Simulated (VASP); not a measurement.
Input of a VASP 6.6.1 run:

The input INCAR:

```
SYSTEM = CuF2
ALGO = Fast ; EDIFF = 1E-6
ENCUT = 520 ; GGA = PS
ISIF = 2 ; ISMEAR = 0
ISPIN = 2 ; LASPH = .True.
LCHARG = .False. ; LDAU = .True.
LDAUJ = 0 0 ; LDAUL = 2 -1
LDAUPRINT = 1 ; LDAUTYPE = 2
LDAUU = 6 0 ; LMAXMIX = 4
LORBIT = 11 ; LREAL = .False.
LWAVE = .False. ; MAGMOM = 0.6 0.6 0 0 0 0
NELM = 80 ; PREC = Accurate
SIGMA = 0.05
```

File KPOINTS:

```
k-points
0
Gamma
  8 5 5
  0 0 0
```

File POSCAR:

```
CuF2
1.0
    3.3090002300      0.0000000000      0.0000000000
    0.0000000000      4.5690003100      0.0000000000
   -2.7704501900      0.0000000000      4.5908203100
Cu F
2 4
Direct
    0.0000000000      0.0000000000      0.0000000000
    0.0000000000      0.5000000000      0.5000000000
    0.2558000000      0.2968000000      0.2951000000
    0.7442000000      0.7968000000      0.2049000000
    0.7442000000      0.7032000000      0.7049000000
    0.2558000000      0.2032000000      0.7951000000
```

Potentials or basis: VASP PAW PBE potentials, release 64 (Cu, F).

Run with:

```console
$ cat potpaw_PBE.64/Cu/POTCAR potpaw_PBE.64/F/POTCAR > POTCAR
$ mpirun -np 1 vasp_std > vasp.out
```

**Question.** Predict the largest force.

**Answer.** 0.049 eV/Å.

**Question.** Predict the site moments.

**Answer.** Cu +0.84; F +0.08 μB.

Forces in eV/Å, atoms in the order of the input:
```
Cu   0.000  0.000  0.000
Cu   0.000  0.000  0.000
F   -0.020  0.032  0.031
F    0.020  0.032 -0.031
F    0.020 -0.032 -0.031
F   -0.020 -0.032  0.031
```

Caveat: the PAW data sets were made with another functional, which shifts forces and pressure a little. The state reached can hang on the start; a lower one may exist.

Cost: the PBEsol+U single point behind this (6 atoms in its input) took 6.6 min of wall time on one MPI rank of Intel Xeon Platinum 8375C (Ice Lake). The host was shared with other jobs.
